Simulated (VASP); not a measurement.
# Interstitial O in SnO2 (Cassiterite), part 9 of 11

Wanted: what interstitial O costs in SnO2 (Cassiterite) and how the lattice relaxes round it. The start is a cell from a database of measured crystal structures.

VASP 6.6.1, plane waves and PAW; the level of theory is named at each step.

So far. Step 9 (Going on with the relaxation, spin collinear, charge -1): Levels at the Fermi energy are partly filled: the carrier is shared among close levels or spread over a band.

## Step 10: The defect cell

This step: PBEsol; plane waves and PAW (Sn, O) (VASP 6.6.1).

This cell carries charge -2, set by NELECT and balanced by a uniform background.

INCAR reads:

```
SYSTEM = Sn24O49
PREC = Normal
ENCUT = 400
EDIFF = 1E-05
NELM = 120
ISMEAR = 0
SIGMA = 0.05
LREAL = Auto
ALGO = Fast
GGA = PS
NELECT = 392
NBANDS = 248
LORBIT = 11
LWAVE = True
LCHARG = .FALSE.
NCORE = 8
LASPH = .TRUE.
IBRION = 2
NSW = 50
ISIF = 2
EDIFFG = -0.03
POTIM = 0.4
MAXMIX = 40
ISYM = 0
```

POSCAR reads:

```
Sn24O49
1.0
    9.5441685338      0.0000000000      0.0000000000
    0.0000000000      9.5441685338      0.0000000000
    0.0000000000      0.0000000000      9.6589442523
Sn O
24 49
Direct
    0.2505942500      0.2483568500      0.1653837200
    0.2500000000      0.2500000000      0.5000000000
    0.2500000000      0.2500000000      0.8333333300
    0.2500000000      0.7500000000      0.1666666700
    0.2500000000      0.7500000000      0.5000000000
    0.2500000000      0.7500000000      0.8333333300
    0.7503986600      0.2471953300      0.1692802000
    0.7500000000      0.2500000000      0.5000000000
    0.7500000000      0.2500000000      0.8333333300
    0.7500000000      0.7500000000      0.1666666700
    0.7500000000      0.7500000000      0.5000000000
    0.7500000000      0.7500000000      0.8333333300
    0.9994664000      0.0027298100      0.9964911800
    0.0000000000      0.0000000000      0.3333333300
    0.0000000000      0.0000000000      0.6666666700
    0.0030466900      0.4992613100      0.0041133300
    0.0000000000      0.5000000000      0.3333333300
    0.0000000000      0.5000000000      0.6666666700
    0.5000000000      0.0000000000      0.0000000000
    0.5000000000      0.0000000000      0.3333333300
    0.5000000000      0.0000000000      0.6666666700
    0.5000000000      0.5000000000      0.0000000000
    0.5000000000      0.5000000000      0.3333333300
    0.5000000000      0.5000000000      0.6666666700
    0.4032115100      0.0967884900      0.1666666700
    0.4032115100      0.0967884900      0.5000000000
    0.4032115100      0.0967884900      0.8333333300
    0.4032115100      0.5967884900      0.1666666700
    0.4032115100      0.5967884900      0.5000000000
    0.4032115100      0.5967884900      0.8333333300
    0.9077018300      0.0946899700      0.1671431500
    0.9032115100      0.0967884900      0.5000000000
    0.9018451700      0.0945791100      0.8312278700
    0.9032115100      0.5967884900      0.1666666700
    0.9032115100      0.5967884900      0.5000000000
    0.9032115100      0.5967884900      0.8333333300
    0.3467884900      0.3467884900      0.0000000000
    0.3467884900      0.3467884900      0.3333333300
    0.3467884900      0.3467884900      0.6666666700
    0.3467884900      0.8467884900      0.0000000000
    0.3467884900      0.8467884900      0.3333333300
    0.3467884900      0.8467884900      0.6666666700
    0.8450616600      0.3451160600      0.9958091200
    0.8449290000      0.3464980200      0.3354793800
    0.8467884900      0.3467884900      0.6666666700
    0.8467884900      0.8467884900      0.0000000000
    0.8467884900      0.8467884900      0.3333333300
    0.8467884900      0.8467884900      0.6666666700
    0.0918792400      0.4052923800      0.1638729400
    0.0967884900      0.4032115100      0.5000000000
    0.0924036600      0.4045598100      0.8305751800
    0.0967884900      0.9032115100      0.1666666700
    0.0967884900      0.9032115100      0.5000000000
    0.0967884900      0.9032115100      0.8333333300
    0.5967884900      0.4032115100      0.1666666700
    0.5967884900      0.4032115100      0.5000000000
    0.5967884900      0.4032115100      0.8333333300
    0.5967884900      0.9032115100      0.1666666700
    0.5967884900      0.9032115100      0.5000000000
    0.5967884900      0.9032115100      0.8333333300
    0.1557482300      0.1497426200      0.9972516500
    0.1535316600      0.1524608600      0.3380705100
    0.1532115100      0.1532115100      0.6666666700
    0.1532115100      0.6532115100      0.0000000000
    0.1532115100      0.6532115100      0.3333333300
    0.1532115100      0.6532115100      0.6666666700
    0.6532115100      0.1532115100      0.0000000000
    0.6532115100      0.1532115100      0.3333333300
    0.6532115100      0.1532115100      0.6666666700
    0.6532115100      0.6532115100      0.0000000000
    0.6532115100      0.6532115100      0.3333333300
    0.6532115100      0.6532115100      0.6666666700
    0.9969047400      0.2537337600      0.0875669700
```

KPOINTS reads:

```
Automatic mesh
0
Gamma
1 1 1
0 0 0
```

The projector-augmented-wave data sets are Sn and O (PBE family, release 64).

Launch:

```console
> mpirun -np 8 vasp_gam
```

The program printed:

```text
[... set-up lines as in an earlier step ...]
 entering main loop
       N       E                     dE             d eps       ncg     rms          rms(c)
DAV:   1     0.372454232075E+04    0.37245E+04   -0.19088E+05   504   0.125E+03
DAV:   2    -0.121328025997E+03   -0.38459E+04   -0.36756E+04   696   0.340E+02
DAV:   3    -0.528191494460E+03   -0.40686E+03   -0.40022E+03   592   0.118E+02
DAV:   4    -0.538588830065E+03   -0.10397E+02   -0.10301E+02   608   0.198E+01
DAV:   5    -0.538851926164E+03   -0.26310E+00   -0.26231E+00   568   0.304E+00BRMIX: very serious problems
 the old and the new charge density differ
 old charge density:   390.00000 new  392.00003
    0.545E+01
RMM:   6    -0.476087659189E+03    0.62764E+02   -0.26275E+02   496   0.274E+01    0.329E+01
RMM:   7    -0.477928343991E+03   -0.18407E+01   -0.66545E+01   497   0.121E+01    0.227E+01
RMM:   8    -0.469224255268E+03    0.87041E+01   -0.79916E+00   498   0.430E+00    0.129E+01
RMM:   9    -0.468591778991E+03    0.63248E+00   -0.56519E+00   498   0.350E+00    0.116E+01
[...]
RMM:  19    -0.467022381397E+03    0.14887E-03   -0.69541E-05   426   0.168E-02    0.789E-02
RMM:  20    -0.467022426823E+03   -0.45427E-04   -0.37026E-05   351   0.120E-02    0.912E-03
RMM:  21    -0.467022425422E+03    0.14016E-05   -0.67133E-06   304   0.436E-03
   1 F= -.46702243E+03 E0= -.46699700E+03  d E =-.467022E+03
[... from here on, the cycles between the ionic steps are left out ...]
   2 F= -.46896580E+03 E0= -.46895787E+03  d E =-.194338E+01
   5 F= -.47035215E+03 E0= -.47035215E+03  d E =-.110861E+01
   9 F= -.47097362E+03 E0= -.47097362E+03  d E =-.213316E+00
  13 F= -.47117815E+03 E0= -.47117815E+03  d E =-.929428E-01
  17 F= -.47130838E+03 E0= -.47130838E+03  d E =-.469435E-01
  21 F= -.47138029E+03 E0= -.47138029E+03  d E =-.321398E-01
  25 F= -.47143738E+03 E0= -.47143738E+03  d E =-.254396E-01
  29 F= -.47146490E+03 E0= -.47146490E+03  d E =-.121225E-01
  33 F= -.47147902E+03 E0= -.47147902E+03  d E =-.677400E-02
  37 F= -.47148671E+03 E0= -.47148671E+03  d E =-.340335E-02
  41 F= -.47149298E+03 E0= -.47149298E+03  d E =-.283601E-02
  45 F= -.47149681E+03 E0= -.47149681E+03  d E =-.382776E-02
  49 F= -.47151371E+03 E0= -.47151371E+03  d E =-.597604E-03
  50 F= -.47151543E+03 E0= -.47151543E+03  d E =-.231358E-02
[...]
opt :   0.1125  next Energy=  -471.518529 (dE=-0.541E-02)
 writing wavefunctions
```

The job ended after 11 min (8 MPI ranks of Intel Xeon Platinum 8488C (Sapphire Rapids), shared host; peak memory 1.2 GiB).

Parts of OUTCAR (step 10):

```text
 ion  position               nearest neighbor table
   1  0.251  0.248  0.165-  25 2.05  37 2.07  61 2.08  38 2.09  62 2.12  49 2.13  73 2.54   3 3.21
                             2 3.23  16 3.71  19 3.72  13 3.73  20 3.73  14 3.74  22 3.74  23 3.75
   2  0.250  0.250  0.500-  62 2.04  50 2.07  26 2.07  38 2.07  39 2.07  63 2.07   3 3.22   1 3.23
                            23 3.74  24 3.74  14 3.74  15 3.74  17 3.74  18 3.74  20 3.74  21 3.74
   3  0.250  0.250  0.833-  61 2.06  27 2.07  39 2.07  63 2.07  37 2.07  51 2.11   1 3.21   2 3.22
                            13 3.71  16 3.73  21 3.74  24 3.74  15 3.74  18 3.74  22 3.74  19 3.74
   4  0.250  0.750  0.167-  28 2.07  52 2.07  41 2.07  65 2.07  64 2.07  40 2.07   5 3.22   6 3.22
                            16 3.71  20 3.74  23 3.74  14 3.74  17 3.74  22 3.74  19 3.74
   5  0.250  0.750  0.500-  29 2.07  53 2.07  42 2.07  41 2.07  65 2.07  66 2.07   4 3.22   6 3.22
                            23 3.74  24 3.74  14 3.74  15 3.74  17 3.74  18 3.74  20 3.74  21 3.74
   6  0.250  0.750  0.833-  30 2.07  54 2.07  42 2.07  66 2.07  64 2.07  40 2.07   5 3.22   4 3.22
                            21 3.74  24 3.74  15 3.74  18 3.74  22 3.74  19 3.74  16 3.74  13 3.74
   7  0.750  0.247  0.169-  68 2.04  44 2.07  67 2.08  55 2.09  31 2.09  43 2.12  73 2.48   8 3.19
                             9 3.25  14 3.71  20 3.71  13 3.73  19 3.74  17 3.74  23 3.75
   8  0.750  0.250  0.500-  44 2.05  32 2.07  56 2.07  45 2.07  68 2.07  69 2.07   7 3.19   9 3.22
[...]
72  0.653  0.653  0.667-  24 2.07  12 2.07  11 2.07
  73  0.997  0.254  0.088-  49 1.86  31 1.90  43 1.91  16 2.48   7 2.48   1 2.54  13 2.55

 k-point     1 :       0.0000    0.0000    0.0000
  band No.  band energies     occupation
    ...
    192       3.3193      2.00000
    193       3.7020      2.00000
    194       3.8796      2.00000
    195       3.9304      2.00000
    196       4.8014      2.00000
    197       7.5685      0.00000
    198       7.9015      0.00000
    199       7.9788      0.00000
    200       8.0370      0.00000
    201       8.1194      0.00000
    ...

  Total       11.9052106     13.5879280     22.8778686     -4.8093523     -1.6722438     -0.6324866
  in kB       21.6791278     24.7433194     41.6600978     -8.7577253     -3.0451193     -1.1517443
  external PRESSURE =      29.3608483 kB  Pullay stress =       0.0000000 kB

 POSITION                                       TOTAL-FORCE (eV/Angst)
 -----------------------------------------------------------------------------------
      2.41462      2.23933      1.60467         0.058963     -0.109353      0.070331
      2.39422      2.35093      4.80977        -0.093283     -0.146916      0.127868
      2.38039      2.36157      8.04209         0.018027     -0.110281     -0.111433
      2.36910      7.17384      1.59827        -0.017276     -0.028975      0.096811
      2.36480      7.15491      4.82111        -0.013998      0.146151      0.123284
      2.37607      7.16652      8.03810        -0.087597      0.207653     -0.286585
      7.15585      2.40339      1.60480         0.157913     -0.006788     -0.020717
      7.12331      2.38268      4.82194         0.084648     -0.076855      0.092174
      7.14361      2.39305      8.03623         0.009169     -0.049146      0.082434
      7.12303      7.12550      1.59949         0.180652     -0.094637     -0.082385
      7.15026      7.12191      4.82231        -0.000005      0.062289      0.006532
      7.13351      7.15115      8.02530         0.069540     -0.065422      0.096697
      9.52837      9.51382      9.65194         0.026116      0.039680     -0.177330
      9.52969      9.51323      3.22222        -0.098716     -0.024259      0.233727
[...]
-----------------------------------------------------------------------------------
    total drift:                                0.032486      0.122700      0.126585

  FREE ENERGIE OF THE ION-ELECTRON SYSTEM (eV)
  ---------------------------------------------------
  free  energy   TOTEN  =      -471.5154294950 eV

  energy  without entropy=     -471.5154294950  energy(sigma->0) =     -471.51542950

[... 5 parts as in an earlier step ...]

[... 5 further parts left out ...]
[key lines of the parts left out:]
E-fermi :   5.0653
```

Relaxation path (22 of 50):

| step | energy less that of the first step (eV) | largest force (eV/Å) |
| --- | --- | --- |
| 1 | 0.0000 | 3.8111 |
| 3 | -2.2211 | 4.3375 |
| 6 | -3.6879 | 1.1239 |
| 8 | -3.9414 | 0.6864 |
| 10 | -4.0608 | 0.5247 |
| 13 | -4.1557 | 0.7198 |
| 15 | -4.2390 | 0.3911 |
| 17 | -4.2860 | 0.3537 |
| 20 | -4.3553 | 0.2856 |
| 22 | -4.3838 | 0.2554 |
| 24 | -4.4120 | 0.1679 |
| 27 | -4.4304 | 0.1329 |
| 29 | -4.4425 | 0.1380 |
| 31 | -4.4498 | 0.1325 |
| 34 | -4.4609 | 0.0645 |
| 36 | -4.4642 | 0.0592 |
| 38 | -4.4676 | 0.0676 |
| 41 | -4.4706 | 0.0689 |
| 43 | -4.4742 | 0.0898 |
| 45 | -4.4744 | 0.1047 |
| 48 | -4.4907 | 0.4581 |
| 50 | -4.4930 | 0.4926 |

The atoms that moved most (Å):

| atom | dx | dy | dz | length |
| --- | --- | --- | --- | --- |
| O73 | 0.533 | 0.644 | 0.925 | 1.246 |
| O49 | 0.401 | 0.504 | -0.117 | 0.655 |
| O62 | 0.110 | -0.193 | -0.001 | 0.222 |
| Sn16 | -0.084 | 0.087 | -0.113 | 0.166 |
| O64 | -0.086 | 0.106 | -0.045 | 0.144 |
| O61 | 0.067 | -0.118 | -0.019 | 0.138 |
| Sn1 | 0.023 | -0.131 | 0.007 | 0.133 |
| O44 | -0.068 | 0.062 | 0.008 | 0.093 |

The run used up its steps with a largest force of 0.49 eV/Å at its last finished step, so it is continued.

(Continued in part 10 of 11.)

[Lines on the potential files, build, host, timing and source positions are cut from VASP's logs without a mark.]

[Logs are printed without paths, hosts, clocks, repeated set-up lines and the standing remarks that a program may print on its own settings, such as how far it seeks lower states.]

[Hosts, paths, dates, database ids (printed as entryN), source tags and the programs' standing remarks are cut or masked in the printed files.]

[In band tables of VASP the shares of atoms and orbitals are scaled to a sum of 1 inside the atoms' spheres.]

[Runs that stopped without an error message from VASP are left out.]
